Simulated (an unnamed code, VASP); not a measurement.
# Cross-check of NiS between VASP and the unnamed code, part 2 of 3

Aim: how closely do two programs agree when they are given the same cell, functional and k mesh? The cell is taken from a series of runs on this material, whose earlier steps may have relaxed, scaled, displaced or heated it; both programs get it as it stands.

VASP 6.6.1 and the unnamed code.

So far: Starting point; the unnamed code: single point, LDA, DFT+U, pair 1.

## Step 3: VASP: single point, LDA, DFT+U, pair 1

Level of this step: LDA, DFT+U (Ni d 12 eV), spin-polarised from a ferromagnetic start; plane waves and PAW (Ni, S) (VASP).

The same cell, functional (in two slightly different forms), mesh and smearing now go to VASP, with its own data sets.

Lines of VASP's logs that name or quote its potential files are left out.

Contents of INCAR:

```
SYSTEM = NiS
PREC = Accurate
ENCUT = 520
EDIFF = 1E-06
NELM = 200
ISMEAR = -1
SIGMA = 0.05
LREAL = .FALSE.
ALGO = Normal
GGA = PW92
NBANDS = 49
ISPIN = 2
MAGMOM = 1.72 1.72 1.72 1.72 0.17 0.17 0.17 0.17
LDAU = .TRUE.
LDAUTYPE = 2
LDAUL = 2 -1
LDAUU = 12 0
LDAUJ = 0 0
LDAUPRINT = 1
LASPH = .TRUE.
LMAXMIX = 4
LORBIT = 11
LWAVE = .FALSE.
LCHARG = .FALSE.
ISIF = 2
GGA_COMPAT = .FALSE.
KPAR = 2
```

Contents of POSCAR:

```
NiS
1.0
   -3.4250000000      0.0000000000      0.0000000000
    0.0000000000      0.0000000000     -5.3400000000
    0.0000000000     -5.9322740160      0.0000000000
Ni S
4 4
Direct
    0.5000000000      0.0000000000      0.5000000000
    0.0000000000      0.0000000000      0.0000000000
    0.5000000000      0.5000000000      0.5000000000
    0.0000000000      0.5000000000      0.0000000000
    0.5000000000      0.7500000000      0.1666666660
    0.0000000000      0.7500000000      0.6666666660
    0.0000000000      0.2500000000      0.3333333340
    0.5000000000      0.2500000000      0.8333333340
```

Contents of KPOINTS:

```
Automatic mesh
0
Gamma
8 5 5
0 0 0
```

PAW data sets: Ni and S (LDA family, release 64).

Launch:

```sh
$ mpirun -np 2 vasp_std
```

Numbers of over 12 decimals in the logs are rounded to 6 here.

What it wrote:

```text
[banner, memory and clock lines left out]
running    2 mpi-ranks, on    1 nodes
 distrk:  each k-point on    1 cores,    2 groups
 distr:  one band on    1 cores,    1 groups

 POSCAR found type information on POSCAR NiS
 POSCAR found :  2 types and       8 ions
|                                                                             |
|               ----> ADVICE to this user running VASP <----                  |
|                                                                             |
|     You enforced a specific xc type in the INCAR file but a different       |
|     [... a line on the potential file left out ...]
|     I HOPE YOU KNOW WHAT YOU ARE DOING!                                     |
|                                                                             |

 LDA part: xc-table for (Slater(with rela. corr.)+PW92), standard interpolation
 POSCAR, INCAR and KPOINTS ok, starting setup
 FFT: planning ... GRIDC
 FFT: planning ... GRID_SOFT
 FFT: planning ... GRID
 WAVECAR not read
 entering main loop
       N       E                     dE             d eps       ncg     rms          rms(c)
DAV:   1     0.550331727917E+03    0.55033E+03   -0.27976E+04  8828   0.156E+03
DAV:   2     0.574824766076E+02   -0.49285E+03   -0.46146E+03  8820   0.367E+02
DAV:   3    -0.174727435448E+02   -0.74955E+02   -0.71654E+02  9772   0.151E+02
DAV:   4    -0.210100761863E+02   -0.35373E+01   -0.35072E+01 10464   0.340E+01
DAV:   5    -0.210677308917E+02   -0.57655E-01   -0.57621E-01 10385   0.405E+00    0.339E+01
DAV:   6    -0.250432031096E+02   -0.39755E+01   -0.21601E+01 11292   0.740E+01    0.255E+01
DAV:   7    -0.277130863149E+02   -0.26699E+01   -0.97163E+00 10303   0.375E+01    0.193E+01
DAV:   8    -0.302477480681E+02   -0.25347E+01   -0.79337E+00 10581   0.442E+01    0.243E+01
DAV:   9    -0.303705114967E+02   -0.12276E+00   -0.47398E+00 10818   0.228E+01    0.192E+01
DAV:  10    -0.305166159808E+02   -0.14610E+00   -0.34602E+00  9905   0.210E+01    0.107E+01
DAV:  11    -0.310068514881E+02   -0.49024E+00   -0.38831E+00  9483   0.250E+01    0.437E+00
DAV:  12    -0.310758427567E+02   -0.68991E-01   -0.29197E-01 10607   0.402E+00    0.241E+00
DAV:  13    -0.311196525916E+02   -0.43810E-01   -0.31758E-02 11033   0.144E+00    0.143E+00
DAV:  14    -0.311426601832E+02   -0.23008E-01   -0.18979E-02 10192   0.126E+00    0.830E-01
DAV:  15    -0.311510253477E+02   -0.83652E-02   -0.15322E-02 10594   0.138E+00    0.859E-01
DAV:  16    -0.311515718825E+02   -0.54653E-03   -0.10642E-02 10628   0.648E-01    0.243E-01
DAV:  17    -0.311519763202E+02   -0.40444E-03   -0.24902E-03 10979   0.349E-01    0.282E-01
DAV:  18    -0.311518839049E+02    0.92415E-04   -0.32755E-04 10586   0.180E-01    0.234E-01
DAV:  19    -0.311519409702E+02   -0.57065E-04   -0.68509E-05 11186   0.673E-02    0.190E-01
DAV:  20    -0.311520147516E+02   -0.73781E-04   -0.14923E-04 11777   0.115E-01    0.123E-01
DAV:  21    -0.311520330321E+02   -0.18280E-04   -0.52546E-05 10215   0.918E-02    0.743E-02
DAV:  22    -0.311520334050E+02   -0.37293E-06   -0.25558E-05 11075   0.521E-02    0.317E-02
DAV:  23    -0.311520347420E+02   -0.13370E-05   -0.10043E-05 10956   0.270E-02    0.855E-03
DAV:  24    -0.311520356335E+02   -0.89145E-06   -0.12271E-06  7342   0.130E-02
   1 F= -.31152036E+02 E0= -.31152036E+02  d E =-.100316E-08  mag=     8.0001
```

Hardware: 2 MPI ranks of Intel Xeon 6975P-C (Granite Rapids), shared host.

OUTCAR, selected parts (step 3):

```text
ion  position               nearest neighbor table
   1  0.500  0.000  0.500-   6 2.39   7 2.39   6 2.39   7 2.39   5 2.39   8 2.39   3 2.67   3 2.67

  LATTYP: Found a simple orthorhombic cell.
 ALAT       =     3.4250000000
 B/A-ratio  =     1.5591240876
 C/A-ratio  =     1.7320508076

 Subroutine GETGRP returns: Found  8 space group operations
 (whereof  4 operations were pure point group operations)

The static configuration has the point symmetry C_2h.
 The point group associated with its full space group is D_2h.

 Found     45 irreducible k-points:

   k-points           NKPTS =     45   k-points in BZ     NKDIM =     45   number of bands    NBANDS=     49

   dimension x,y,z NGX =    28 NGY =   40 NGZ =   48
   dimension x,y,z NGXF=    56 NGYF=   80 NGZF=   96

   ENCUT  =  520.0 eV  38.22 Ry    6.18 a.u.   6.37  9.93 11.03*2*pi/ulx,y,z

   NELECT =      64.0000    total number of electrons

 k-points in reciprocal lattice and weights: Automatic mesh
   0.00000000  0.00000000  0.00000000       0.005
   0.12500000  0.00000000  0.00000000       0.010
   0.25000000  0.00000000  0.00000000       0.010
   0.37500000  0.00000000  0.00000000       0.010
   0.50000000  0.00000000  0.00000000       0.005
   0.00000000  0.20000000  0.00000000       0.010
   0.12500000  0.20000000  0.00000000       0.020
   0.25000000  0.20000000  0.00000000       0.020
   0.37500000  0.20000000  0.00000000       0.020
[...]
0.37500000  0.40000000  0.40000000       0.040
   0.50000000  0.40000000  0.40000000       0.020

atom =   1  type =  1  l = 2

 onsite density matrix

spin component  1

  1.0240 -0.0000  0.0000 -0.0427 -0.0000
 -0.0000  1.0549 -0.0000  0.0000 -0.0427
  0.0000 -0.0000  1.0011  0.0000  0.0000
 -0.0427  0.0000  0.0000  1.0549 -0.0000
 -0.0000 -0.0427  0.0000 -0.0000  1.0240

spin component  2

  0.7047 -0.0000 -0.0000  0.3998  0.0000
 -0.0000  0.4344 -0.0001 -0.0000  0.3999
 -0.0000 -0.0001  0.9991 -0.0000  0.0001
  0.3998 -0.0000 -0.0000  0.4341  0.0000
  0.0000  0.3999  0.0001  0.0000  0.7044

 occupancies and eigenvectors

  o =  0.1473  v =  0.0000  0.0000  0.0000  0.0000  0.0000  0.0000 -0.8123 -0.0001  0.0000  0.5832      0.0000  0.0000  0.0000  0.0000  0.0000  0.0000  0.0000  0.0000  0.0000  0.0000
  o =  0.1473  v =  0.0000  0.0000  0.0000  0.0000  0.0000  0.5829  0.0000  0.0000 -0.8125 -0.0000      0.0000  0.0000  0.0000  0.0000  0.0000  0.0000  0.0000  0.0000  0.0000  0.0000
  o =  0.9915  v =  0.0000  0.0000  0.0000  0.0000  0.0000  0.0000  0.5832  0.0001  0.0000  0.8123      0.0000  0.0000  0.0000  0.0000  0.0000  0.0000  0.0000  0.0000  0.0000  0.0000
  o =  0.9915  v =  0.0000  0.0000  0.0000  0.0000  0.0000 -0.8125  0.0000  0.0000 -0.5829 -0.0000      0.0000  0.0000  0.0000  0.0000  0.0000  0.0000  0.0000  0.0000  0.0000  0.0000
  o =  0.9941  v =  0.0000 -0.5743  0.0002  0.0000 -0.8187  0.0000  0.0000  0.0000  0.0000  0.0000      0.0000  0.0000  0.0000  0.0000  0.0000  0.0000  0.0000  0.0000  0.0000  0.0000
  o =  0.9941  v = -0.8185  0.0000  0.0000 -0.5745 -0.0000  0.0000  0.0000  0.0000  0.0000  0.0000      0.0000  0.0000  0.0000  0.0000  0.0000  0.0000  0.0000  0.0000  0.0000  0.0000
[...]
o =  0.9915  v =  0.0000  0.0000  0.0000  0.0000  0.0000 -0.8125  0.0000 -0.0000  0.5829 -0.0000      0.0000  0.0000  0.0000  0.0000  0.0000  0.0000  0.0000  0.0000  0.0000  0.0000
  o =  0.9941  v =  0.0000  0.5743  0.0002 -0.0000 -0.8187  0.0000  0.0000  0.0000  0.0000  0.0000      0.0000  0.0000  0.0000  0.0000  0.0000  0.0000  0.0000  0.0000  0.0000  0.0000
  o =  0.9941  v = -0.8185  0.0000  0.0000  0.5745 -0.0000  0.0000  0.0000  0.0000  0.0000  0.0000      0.0000  0.0000  0.0000  0.0000  0.0000  0.0000  0.0000  0.0000  0.0000  0.0000
  o =  0.9991  v =  0.0000  0.0000  0.0000  0.0000  0.0000  0.0000 -0.0001 -1.0000 -0.0000 -0.0000      0.0000  0.0000  0.0000  0.0000  0.0000  0.0000  0.0000  0.0000  0.0000  0.0000
  o =  1.0011  v =  0.0000 -0.0002  1.0000 -0.0000  0.0000  0.0000  0.0000  0.0000  0.0000  0.0000      0.0000  0.0000  0.0000  0.0000  0.0000  0.0000  0.0000  0.0000  0.0000  0.0000
  o =  1.0848  v =  0.0000  0.8187  0.0002 -0.0000  0.5743  0.0000  0.0000  0.0000  0.0000  0.0000      0.0000  0.0000  0.0000  0.0000  0.0000  0.0000  0.0000  0.0000  0.0000  0.0000
  o =  1.0848  v = -0.5745 -0.0000 -0.0000 -0.8185  0.0000  0.0000  0.0000  0.0000  0.0000  0.0000      0.0000  0.0000  0.0000  0.0000  0.0000  0.0000  0.0000  0.0000  0.0000  0.0000

 average (electrostatic) potential at core
       1 -84.6987       2 -84.6987       3 -84.6987       4 -84.6987       5 -83.4006
       6 -83.4006       7 -83.4006       8 -83.4006

 E-fermi :   8.9640

 spin component 1
 k-point     1 :       0.0000    0.0000    0.0000
  band No.  band energies     occupation
    ...
     32       7.1456      1.00000
     33       7.2629      1.00000
     34       7.2629      1.00000
     35       7.3343      1.00000
     36       7.9561      1.00000
     37      11.3037      0.00000
     38      12.0784      0.00000
     39      12.2110      0.00000
     40      12.3734      0.00000
     41      12.8844      0.00000
    ...

 k-point     2 :       0.1250    0.0000    0.0000
  band No.  band energies     occupation
    ...
     32       6.2603      1.00000
     33       6.5856      1.00000
     34       7.1966      1.00000
     35       7.3309      1.00000
     36       7.8827      1.00000
     37      11.4018      0.00000
     38      12.2673      0.00000
     39      12.8030      0.00000
     40      13.1075      0.00000
     41      13.8641      0.00000
    ...

 k-point     3 :       0.2500    0.0000    0.0000
  band No.  band energies     occupation
    ...
     32       5.2056      1.00000
     33       5.4826      1.00000
     34       6.7243      1.00000
     35       7.0074      1.00000
     36       7.6006      1.00000
     37      10.4014      0.00000
     38      13.4924      0.00000
     39      13.9206      0.00000
     40      14.1678      0.00000
     41      14.3841      0.00000
    ...

 k-point     4 :       0.3750    0.0000    0.0000
  band No.  band energies     occupation
    ...
     32       4.7355      1.00000
     33       5.3141      1.00000
     34       5.9817      1.00000
     35       6.3570      1.00000
     36       7.0236      1.00000
     37      10.2322      0.00000
     38      12.3650      0.00000
     39      13.5452      0.00000
     40      14.5127      0.00000
     41      15.1326      0.00000
    ...

 k-point     5 :       0.5000    0.0000    0.0000
  band No.  band energies     occupation
    ...
     32       5.2009      1.00000
     33       5.4894      1.00000
     34       5.4894      1.00000
     35       6.2056      1.00000
     36       6.2056      1.00000
     37      10.9733      0.00000
     38      10.9733      0.00000
     39      14.1676      0.00000
     40      14.1676      0.00000
     41      15.0757      0.00000
    ...

 k-point     6 :       0.0000    0.2000    0.0000
  band No.  band energies     occupation
    ...
     32       7.0797      1.00000
     33       7.1653      1.00000
     34       7.1653      1.00000
     35       7.2632      1.00000
     36       7.2632      1.00000
     37      11.2266      0.00000
     38      11.5200      0.00000
     39      12.2406      0.00000
     40      12.7857      0.00000
     41      13.8482      0.00000
    ...

  Total       -1.5929065     -1.5890562      1.0214293      0.0000000      0.0000000      0.0000000
  in kB      -23.5221941    -23.4653381     15.0832825      0.0000000      0.0000000      0.0000000
  external PRESSURE =     -10.6347499 kB  Pullay stress =       0.0000000 kB

  energy-cutoff  :      520.00
  volume of cell :      108.50
      direct lattice vectors                 reciprocal lattice vectors
    -3.425000000  0.000000000  0.000000000    -0.291970803  0.000000000  0.000000000
     0.000000000  0.000000000 -5.340000000     0.000000000  0.000000000 -0.187265918
     0.000000000 -5.932274016  0.000000000     0.000000000 -0.168569422  0.000000000

 POSITION                                       TOTAL-FORCE (eV/Angst)
 -----------------------------------------------------------------------------------
     -1.71250     -2.96614      0.00000        -0.000000      0.000000     -0.000000
      0.00000      0.00000      0.00000        -0.000000      0.000000      0.000000
     -1.71250     -2.96614     -2.67000         0.000000      0.000000     -0.000000
      0.00000      0.00000     -2.67000        -0.000000      0.000000      0.000000
     -1.71250     -0.98871     -4.00500        -0.000000      0.000118      0.000000
      0.00000     -3.95485     -4.00500         0.000000      0.000118      0.000000
      0.00000     -1.97742     -1.33500         0.000000     -0.000118     -0.000000
     -1.71250     -4.94356     -1.33500         0.000000     -0.000118     -0.000000
 -----------------------------------------------------------------------------------
    total drift:                               -0.000000     -0.000000      0.000000

  FREE ENERGIE OF THE ION-ELECTRON SYSTEM (eV)
  ---------------------------------------------------
  free  energy   TOTEN  =       -31.1520356335 eV

  energy  without entropy=      -31.1520356325  energy(sigma->0) =      -31.15203563

 total charge
# of ion       s       p       d       tot
------------------------------------------
    1        0.402   0.492   8.397   9.291
    2        0.402   0.492   8.397   9.291
    3        0.402   0.492   8.397   9.291
    4        0.402   0.492   8.397   9.291
    5        1.313   2.493   0.000   3.806
    6        1.313   2.493   0.000   3.806
    7        1.313   2.493   0.000   3.806
    8        1.313   2.493   0.000   3.806
--------------------------------------------------
tot          6.860  11.938  33.586  52.385

 magnetization (x)
# of ion       s       p       d       tot
------------------------------------------
    1        0.013   0.018   1.872   1.903
    2        0.013   0.018   1.872   1.903
    3        0.013   0.018   1.872   1.903
    4        0.013   0.018   1.872   1.903
    5        0.011   0.095   0.000   0.107
    6        0.011   0.095   0.000   0.107
    7        0.011   0.095   0.000   0.107
    8        0.011   0.095   0.000   0.107
--------------------------------------------------
tot          0.097   0.456   7.487   8.039

[... 6 further parts left out ...]
```

The run ends at a pressure of -1.06 GPa, with forces up to 1.2e-4 eV/Å.

## Step 4: Comparison

Known differences besides the potentials themselves: VASP starts from the moments at which the unnamed code ended; U acts on the PAW sphere in VASP and on atomic orbitals in the unnamed code, so only states and trends compare; the data sets hold 96 valence electrons in the unnamed code (on its default PAW (the set named soft_2) files) and 64 in VASP; the cutoff is 420 eV in the unnamed code and 520 eV in VASP; VASP's log shows a relativistic correction to its local exchange, the unnamed code's none; site moments are counted in spheres of each program's own size. Total energies have different zeros and are not compared.

The two programs side by side:

| quantity | unnamed code | VASP | difference |
| --- | --- | --- | --- |
| total moment (μB) | 8.00 | 8.00 | 0.00 |
| moment on Ni1 (μB) | 1.72 | 1.90 | -0.19 |
| moment on Ni2 (μB) | 1.72 | 1.90 | -0.19 |
| moment on Ni3 (μB) | 1.72 | 1.90 | -0.19 |
| moment on Ni4 (μB) | 1.72 | 1.90 | -0.19 |
| moment on S5 (μB) | 0.17 | 0.11 | +0.07 |
| moment on S6 (μB) | 0.17 | 0.11 | +0.07 |
| moment on S7 (μB) | 0.17 | 0.11 | +0.07 |
| moment on S8 (μB) | 0.17 | 0.11 | +0.07 |

## Step 5: unnamed code: single point, LDA, DFT+U, pair 2

A single point takes one fixed geometry, so differences don't come from the geometry; what else differs is listed under the comparison.

The cell is taken from a series of runs on this material, whose earlier steps may have relaxed, scaled, displaced or heated it; both programs get it as it stands.

Contents of input.yaml:

```yaml
crystal:
  lattice:
    - [-3.425, 0.0, 0.0]
    - [0.0, 0.0, -5.34]
    - [0.0, -5.932274016, 0.0]
  atoms:
    - { symbol: Ni, position: [0.5, 0.0, 0.5], spin: 2.0 }
    - { symbol: Ni, position: [0.0, 0.0, 0.0], spin: -2.0 }
    - { symbol: Ni, position: [0.5, 0.5, 0.5], spin: -2.0 }
    - { symbol: Ni, position: [0.0, 0.5, 0.0], spin: 2.0 }
    - { symbol: S, position: [0.500000001, 0.75, 0.166666666] }
    - { symbol: S, position: [0.0, 0.75, 0.666666666] }
    - { symbol: S, position: [0.0, 0.25, 0.333333334] }
    - { symbol: S, position: [0.499999999, 0.25, 0.833333334] }
magnetization:
  spin_polarized: true
kpoints:
  mp_grid: { grid: [8, 5, 5] }
hamiltonian:
  xc: lda
  hubbard:
    sites:
      - { species: Ni, l: d, u_eff: 12.0 }
      - { site: 0, l: d, u_eff: 12.0, starting_ns: [{ spin: up, occupation_matrix: ni1_major }, { spin: down, occupation_matrix: ni1_minor }] }
      - { site: 1, l: d, u_eff: 12.0, starting_ns: [{ spin: up, occupation_matrix: ni1_minor }, { spin: down, occupation_matrix: ni1_major }] }
      - { site: 2, l: d, u_eff: 12.0, starting_ns: [{ spin: up, occupation_matrix: ni2_minor }, { spin: down, occupation_matrix: ni2_major }] }
      - { site: 3, l: d, u_eff: 12.0, starting_ns: [{ spin: up, occupation_matrix: ni2_major }, { spin: down, occupation_matrix: ni2_minor }] }
    projectors: ortho-atomic
    occupation_matrices:
      ni1_major:
        matrix:
          - [0.997, 0.0, 0.0, 0.0, 0.0]
          - [0.0, 0.997, 0.0, 0.0, 0.0]
          - [0.0, 0.0, 0.997, 0.0, 0.0]
          - [0.0, 0.0, 0.0, 0.997, 0.0]
          - [0.0, 0.0, 0.0, 0.0, 0.997]
      ni1_minor:
        matrix:
          - [0.994, 0.0, 0.0, 0.0, 0.0]
          - [0.0, 0.452, 0.0, 0.0, -0.389]
          - [0.0, 0.0, 0.452, -0.389, 0.0]
          - [0.0, 0.0, -0.389, 0.715, 0.0]
          - [0.0, -0.389, 0.0, 0.0, 0.715]
      ni2_major:
        matrix:
          - [0.997, 0.0, 0.0, 0.0, 0.0]
          - [0.0, 0.997, 0.0, 0.0, 0.0]
          - [0.0, 0.0, 0.997, 0.0, 0.0]
          - [0.0, 0.0, 0.0, 0.997, 0.0]
          - [0.0, 0.0, 0.0, 0.0, 0.997]
      ni2_minor:
        matrix:
          - [0.994, 0.0, 0.0, 0.0, 0.0]
          - [0.0, 0.452, 0.0, 0.0, 0.389]
          - [0.0, 0.0, 0.452, 0.389, 0.0]
          - [0.0, 0.0, 0.389, 0.715, 0.0]
          - [0.0, 0.389, 0.0, 0.0, 0.715]
scf:
  occupations: { method: fermi_dirac, width: 0.05 }
output:
  eigenvalues: true
```

Launch:

```sh
$ dft run input.yaml --threads 4 --pin off --max-ram 8192MiB --backend cpu --events-out ev --progress --plain --runs-dir out
```

What it wrote:

```text
[...]
Crystal: 8 atoms, lattice volume = 108.498 Å³
Basis set: ecut = 420 eV, 2157 PW (Γ)
Bands: 63, of which v1, the nominal top of the filled ones, is band 48 counted from 1 (47 counted from 0)
Symmetry: 8 space group operations
[...]
k-points: 45 of 200
[...]
Starting moments: Σ|m| = 8 μB on 4 of 8 sites
[...]
k-point 1 ↑: bands = [... 44 lower, 11.1497, 11.6451, 11.8122, 12.3646, 14.8271, 15.1703, 15.2529, 15.3192, ... 11 higher]
  k-point 2 ↑: bands = [... 44 lower, 11.2720, 11.4539, 11.8566, 12.1317, 15.1495, 15.1735, 15.2122, 15.3584, ... 11 higher]
  k-point 44 ↓: bands = [... 44 lower, 10.2108, 10.8784, 11.2494, 11.9174, 14.7245, 14.9970, 15.0974, 15.3232, ... 11 higher]
Occupation matrices written to <dir>
[key lines of the parts left out:]
SCF converged after 16 iterations
Magnetization: 0.0000 μB (48.0000 up, 48.0000 down)
Free energy (F): -26558.968727 eV
Fermi energy:    13.354024 eV
```

Elapsed: 8.6 s, on 4 threads of Arm Neoverse V2, shared host; peak memory 0.78 GiB.

[end of part 2 of 3]

[Lines on the potential files, build, host, timing and source positions are cut from VASP's logs without a mark.]

[Logs are printed without paths, hosts, clocks, repeated set-up lines and the standing remarks that a program may print on its own settings, such as how far it seeks lower states.]

[Hosts, paths, dates, database ids (printed as entryN), source tags and the programs' standing remarks are cut or masked in the printed files.]

[VASP runs that did not converge can be left out without a line of their own.]
